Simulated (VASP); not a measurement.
# CaYAlO4 (I4mm) in VASP: notebook

The runs below take CaYAlO4 through single point, with PBEsol+D4, PBEsol.

Program: VASP 6.6.1. These are calculated values, not measurements. Logs are shortened: lines on timing, memory, paths and dates and some standing lists are left out, and cuts for length are marked.

## (1) The cell of the first run

Symmetry: I4mm, No. 107, tetragonal system. The conventional cell has a = 3.682 Å, b = 3.682 Å, c = 11.888 Å, α = 90.00°, β = 90.00°, γ = 90.00°. Ca (site symmetry 4mm) has 9 O at 2.25 to 2.62 Å within 3.0 Å. Within 3.0 Å of Y (site symmetry 4mm) lie 9 O at 2.24 to 2.62 Å. Al (site symmetry 4mm) has 6 O at 1.85 to 2.05 Å within 2.4 Å. O (site symmetry 4mm) has 1 Al at 2.05 Å and 1 Ca at 2.25 Å and 4 Y at 2.62 Å and 4 O at 2.66 Å within 2.7 Å. Within 2.6 Å of O (site symmetry 4mm) lie 1 Al at 1.96 Å and 1 Y at 2.24 Å. O (site symmetry 2mm) has 2 Al at 1.85 Å within 2.4 Å.

## (2) Single point, PBEsol+D4

INCAR reads:

```
SYSTEM = CaYAlO4
  ALGO = Normal
  EDIFF = 1E-6
  ENCUT = 520
  GGA = PS
  ISIF = 2
  ISMEAR = 0
  IVDW = 13
  LASPH = .True.
  LCHARG = .False.
  LREAL = .False.
  LWAVE = .False.
  NBANDS = 33
  NELM = 60
  PREC = Accurate
  SIGMA = 0.01
```

KPOINTS reads:

```
k-points
0
Gamma
  8 8 8
  0 0 0
```

POSCAR reads:

```
CaYAlO4
1.0
    6.4892910000      0.0000000000      0.0000000000
    4.3996566286      4.7701068367      0.0000000000
   -5.4444737186     -2.3850533764      2.6038671245
Ca Y Al O
1 1 1 4
Direct
    0.6437590000      0.6437590000      0.0000000000
    0.3586090000      0.3586090000      0.0000000000
    0.0053300000      0.0053300000      0.0000000000
    0.8326950000      0.8326950000      0.0000000000
    0.1701880000      0.1701880000      0.0000000000
    0.9947090000      0.4947090000      0.5000000000
    0.4947090000      0.9947090000      0.5000000000
```

Potentials or basis: VASP PAW PBE potentials, release 64 (Ca_sv, Y_sv, Al, O).

Command:

```
$ cat potpaw_PBE.64/Ca_sv/POTCAR potpaw_PBE.64/Y_sv/POTCAR potpaw_PBE.64/Al/POTCAR potpaw_PBE.64/O/POTCAR > POTCAR
$ mpirun -np 1 vasp_std > vasp.out
```

OUTCAR:

```text
SYSTEM = CaYAlO4
   EDIFF = 1E-6
   ENCUT = 520
   GGA = PS
   ISIF = 2
   ISMEAR = 0
   IVDW = 13
   LASPH = .True.
   LREAL = .False.
   NELM = 60
   PREC = Accurate

 ion  position               nearest neighbor table
   1  0.644  0.644  0.000-   4 2.25   7 2.56   6 2.56   6 2.56   7 2.56   3 3.08   3 3.08   3 3.08
                             3 3.08   2 3.39   2 3.65   2 3.65   2 3.65   2 3.65
   2  0.359  0.359  0.000-   5 2.24   6 2.45   7 2.45   6 2.45   7 2.45   4 2.62   4 2.62   4 2.62
                             4 2.62   3 3.13   3 3.13   3 3.13   3 3.13   1 3.39   1 3.65   1 3.65
   3  0.005  0.005  0.000-   7 1.85   6 1.85   7 1.85   6 1.85   5 1.96   4 2.05   1 3.08   1 3.08
                             1 3.08   1 3.08   2 3.13   2 3.13   2 3.13   2 3.13
   4  0.833  0.833  0.000-   3 2.05   1 2.25   2 2.62   2 2.62   2 2.62   2 2.62
   5  0.170  0.170  0.000-   3 1.96   2 2.24
   6  0.995  0.495  0.500-   3 1.85   3 1.85   2 2.45   2 2.45   1 2.56   1 2.56
   7  0.495  0.995  0.500-   3 1.85   3 1.85   2 2.45   2 2.45   1 2.56   1 2.56

  LATTYP: Found a body centered tetragonal cell.
 ALAT       =     3.6824240334
 C/A-ratio  =     3.2282917843

  Lattice vectors:

 A1 = (   6.4892910000,   0.0000000000,   0.0000000000)
 A2 = (   4.3996566286,   4.7701068367,   0.0000000000)
 A3 = (  -5.4444737186,  -2.3850533764,   2.6038671245)

Analysis of symmetry for initial positions (statically):
=====================================================================
 Subroutine PRICEL returns:
 Original cell was already a primitive cell.

 Routine SETGRP: Setting up the symmetry group for a
 body centered tetragonal supercell.

 Subroutine GETGRP returns: Found  8 space group operations
 (whereof  8 operations were pure point group operations)
 out of a pool of 16 trial point group operations.

The static configuration has the point symmetry C_4v.

Analysis of symmetry for dynamics (positions and initial velocities):
=====================================================================
 Subroutine PRICEL returns:
 Original cell was already a primitive cell.

 Routine SETGRP: Setting up the symmetry group for a
 body centered tetragonal supercell.

 Subroutine GETGRP returns: Found  8 space group operations
 (whereof  8 operations were pure point group operations)
 out of a pool of 16 trial point group operations.

The dynamic configuration has the point symmetry C_4v.

 Subroutine INISYM returns: Found  8 space group operations
 (whereof  8 operations are pure point group operations),
 and found     1 'primitive' translations

----------------------------------------------------------------------------------------

                                     Primitive cell

  volume of cell :      80.6017

  direct lattice vectors                    reciprocal lattice vectors
     6.489291000  0.000000000  0.000000000     0.154100040 -0.142132511  0.192022084
     4.399656629  4.770106837  0.000000000     0.000000000  0.209638910  0.192022084
    -5.444473719 -2.385053376  2.603867124     0.000000000  0.000000000  0.384044174

  length of vectors
     6.489291000  6.489291000  6.489291000     0.284290263  0.284290263  0.384044174

  position of ions in fractional coordinates (direct lattice)
     0.643759000  0.643759000  0.000000000
     0.358609000  0.358609000  0.000000000
     0.005330000  0.005330000  0.000000000
     0.832695000  0.832695000  0.000000000
     0.170188000  0.170188000  0.000000000
     0.994709000  0.494709000  0.500000000
     0.494709000  0.994709000  0.500000000

  ion indices of the primitive-cell ions
   primitive index   ion index
                 1           1
                 2           2
                 3           3
                 4           4
                 5           5
                 6           6
                 7           7

----------------------------------------------------------------------------------------

 KPOINTS: k-points

Automatic generation of k-mesh.
 Grid dimensions read from file:
 generate k-points for:    8    8    8

 Generating k-lattice:

  Cartesian coordinates                     Fractional coordinates (reciprocal lattice)
     0.019262505 -0.017766564  0.024002760     0.125000000 -0.000000000  0.000000000
     0.000000000  0.026204864  0.024002760     0.000000000  0.125000000  0.000000000
     0.000000000  0.000000000  0.048005522     0.000000000  0.000000000  0.125000000

  Length of vectors
     0.035536283  0.035536283  0.048005522

  Shift w.r.t. Gamma in fractional coordinates (k-lattice)
     0.000000000  0.000000000  0.000000000

 Subroutine IBZKPT returns following result:
 ===========================================

 Found     59 irreducible k-points:

 Following reciprocal coordinates:
            Coordinates               Weight
  0.000000  0.000000  0.000000      1.000000
  0.125000  0.000000  0.000000      8.000000
  0.250000  0.000000  0.000000      8.000000
  0.375000  0.000000  0.000000      8.000000
  0.500000  0.000000  0.000000      4.000000
  0.125000  0.125000  0.000000      8.000000
[... 16 lines left out ...]
  0.250000  0.125000  0.125000     16.000000
  0.375000  0.125000  0.125000      8.000000
 [... further k-points ...]
   k-points           NKPTS =     59   k-points in BZ     NKDIM =     59   number of bands    NBANDS=     33
   number of dos      NEDOS =    301   number of ions     NIONS =      7
   total plane-waves  NPLWV = 110592
   dimension x,y,z NGX =    48 NGY =   48 NGZ =   48
   dimension x,y,z NGXF=    96 NGYF=   96 NGZF=   96
   ions per type =               1   1   1   4
   NGX,Y,Z   is equivalent  to a cutoff of  12.30, 12.30, 12.30 a.u.
   NGXF,Y,Z  is equivalent  to a cutoff of  24.59, 24.59, 24.59 a.u.
 SYSTEM =  CaYAlO4
   PREC   = accura    normal or accurate (medium, high low for compatibility)
   ISTART =      0    job   : 0-new  1-cont  2-samecut
   ICHARG =      2    charge: 1-file 2-atom 10-const
   ISPIN  =      1    spin polarized calculation?
   LNONCOLLINEAR =      F non collinear calculations
   LSORBIT =      F    spin-orbit coupling
   LASPH  =      T    aspherical Exc in radial PAW
   ENCUT  =  520.0 eV  38.22 Ry    6.18 a.u.  12.07 12.07 12.07*2*pi/ulx,y,z
   NELM   =     60;   NELMIN=  2; NELMDL= -5     # of ELM steps
   EDIFF  = 0.1E-05   stopping-criterion for ELM
   LREAL  =      F    real-space projection
   EDIFFG = 0.1E-04   stopping-criterion for IOM
   NSW    =      0    number of steps for IOM
   IBRION =     -1    ionic relax: 0-MD 1-quasi-New 2-CG
   NFREE  =      0    steps in history (QN), initial steepest desc. (CG)
   ISIF   =      2    stress and relaxation
   ISYM   =      2    0-nonsym 1-usesym 2-fastsym
   POTIM  = 0.5000    time-step for ionic-motion
   TEBEG  =    0.0;   TEEND  =   0.0 temperature during run
   PSTRESS=    0.0 pullay stress
   NELECT =      48.0000    total number of electrons
   NUPDOWN=      -1.0000    fix difference up-down
   EMIN   =  10.00;   EMAX   =-10.00  energy-range for DOS
   EFERMI =   0.00;   METHOD = LEGACY
   ISMEAR =     0;   SIGMA  =   0.01  broadening in eV -4-tet -1-fermi 0-gaus
   EFERMI_NEDOS =   21; number of points for ismear=-14 and -15
   IALGO  =     38    algorithm
   IMIX   =      4    mixing-type and parameters
     AMIX     =   0.40;   BMIX     =  1.00
     AMIX_MAG =   1.60;   BMIX_MAG =  1.00
  volume/ion in A,a.u.               =      11.51        77.70
  Fermi-wavevector in a.u.,A,eV,Ry     =   1.377338  2.602791 25.811067  1.897060
  Thomas-Fermi vector in A             =   2.502500
   LORBIT       =      0    0 simple, 1 ext, 2 COOP (PROOUT), +10 PAW based schemes
   GGA     = PS    functional components
   LHFCALC =     F    Hartree Fock is set to
   AEXX    =    0.0000 exact exchange contribution
   IVDW    =    13    specifies the selected vdW correction
   LEPSILON=     F    determine dielectric tensor
   LRPA    =     F    only Hartree local field effects (RPA)
 non-spin polarized calculation
 Gauss-broadening in eV      SIGMA  =   0.01
  energy-cutoff  :      520.00
  volume of cell :       80.60
 maximum number of plane-waves:      2188
   NGX = 25   NGY = 25   NGZ = 25

 number of electron      47.9999997 magnetization

 Free energy of the ion-electron system (eV)
  ---------------------------------------------------
  ext. energy  EPLUGINS =         0.00000000
  ---------------------------------------------------
  free energy    TOTEN  =       -56.90599842 eV

  energy without entropy =      -56.90599842  energy(sigma->0) =      -56.90599842

 E-fermi :   3.9339     XC(G=0): -11.4229

 val. band max:        3.8711375890   @ k =   0.5000   0.5000   0.0000
 cond. band min:       7.3379912579   @ k =   0.5000   0.5000   0.5000
 fundamental gap:      3.4668536689
 Fermi energy:         3.9339346523

 k-point     1 :       0.0000    0.0000    0.0000
  band No.  band energies     occupation
      1     -36.6342      2.00000
      2     -33.9621      2.00000
      3     -17.1415      2.00000
      4     -16.5834      2.00000
      5     -16.5834      2.00000
      6     -15.3424      2.00000
[... 25 lines left out ...]
     32      11.1799      0.00000
     33      11.2521      0.00000

 k-point     2 :       0.1250    0.0000    0.0000
  band No.  band energies     occupation
      1     -36.6313      2.00000
      2     -33.9601      2.00000
      3     -17.1170      2.00000
      4     -16.6750      2.00000
      5     -16.5778      2.00000
      6     -15.3593      2.00000
[... 25 lines left out ...]
     32      11.3675      0.00000
     33      11.4210      0.00000
[... 754 lines left out ...]
     32      11.7135      0.00000
     33      12.0680      0.00000

 k-point    24 :       0.3750    0.1250    0.1250
  band No.  band energies     occupation
      1     -36.6052      2.00000
      2     -33.9419      2.00000
      3     -17.0767      2.00000
      4     -16.9014      2.00000
      5     -16.7326      2.00000
      6     -15.3731      2.00000
[... 25 lines left out ...]
     32      11.9021      0.00000
     33      12.0235      0.00000

 [... further k-points ...]

------------------------ aborting loop because EDIFF is reached ----------------------------------------

  DFT-D4 for vdW energy calculation

  Edisp (eV):   -0.88884

  FORCE on cell =-STRESS in cart. coord.  units (eV):
  Direction    XX          YY          ZZ          XY          YZ          ZX
  --------------------------------------------------------------------------------------
  -------------------------------------------------------------------------------------
  Total      -4.15352    -3.90509    -3.84609    -0.13468    -0.00000    -0.00000
  in kB     -82.56256   -77.62427   -76.45156    -2.67704    -0.00000    -0.00000
  external pressure =      -78.88 kB  Pullay stress =        0.00 kB

 VOLUME and BASIS-vectors are now :
 -----------------------------------------------------------------------------
  energy-cutoff  :      520.00
  volume of cell :       80.60
      direct lattice vectors                 reciprocal lattice vectors
     6.489291000  0.000000000  0.000000000     0.154100040 -0.142132511  0.192022084
     4.399656629  4.770106837  0.000000000     0.000000000  0.209638910  0.192022084
    -5.444473719 -2.385053376  2.603867124     0.000000000  0.000000000  0.384044174

 POSITION                                       TOTAL-FORCE (eV/Angst)
 -----------------------------------------------------------------------------------
      7.00986      3.07080      0.00000         0.019435      0.008514      0.000000
      3.90487      1.71060      0.00000         0.073918      0.032381      0.000000
      0.05804      0.02542      0.00000        -0.028302     -0.012398      0.000000
      9.06717      3.97204      0.00000         0.035173      0.015408      0.000000
      1.85317      0.81181      0.00000         0.109699      0.048056      0.000000
      5.90927      1.16729      1.30193        -0.104961     -0.045980      0.000000
      4.86445      3.55234      1.30193        -0.104961     -0.045980     -0.000000
 -----------------------------------------------------------------------------------
    total drift:                               -0.000416     -0.000182      0.000002

  FREE ENERGIE OF THE ION-ELECTRON SYSTEM (eV)
  ---------------------------------------------------
  free  energy   TOTEN  =       -57.7948385615 eV

  energy  without entropy=      -57.7948385615  energy(sigma->0) =      -57.79483856
```

Run time: 5.3 min. Hardware: 1 thread of Intel Xeon Platinum 8375C at 2.90GHz (Ice Lake), shared host; peak memory 0.45 GiB.

What came out:

```
Free energy                : -57.7948 eV
Pressure                   : -7.9 GPa
Largest force              : 0.120 eV/Å
Band gap on the k mesh     : 3.47 eV, indirect (least direct gap 4.02 eV)
Dispersion energy per atom : -0.127 eV
```

Forces in eV/Å, atoms in the order of the input:
```
Ca   0.019  0.009  0.000
Y    0.074  0.032  0.000
Al  -0.028 -0.012  0.000
O    0.035  0.015  0.000
O    0.110  0.048  0.000
O   -0.105 -0.046  0.000
O   -0.105 -0.046  0.000
```

Stress tensor (GPa, compression positive):
```
-8.26 -0.27  0.00
-0.27 -7.76  0.00
 0.00  0.00 -7.65
```

Caveat: the PAW data sets were made with another functional, which shifts forces and pressure a little. A k mesh can miss the band edges.

(Part 1 of 2 ends here.)
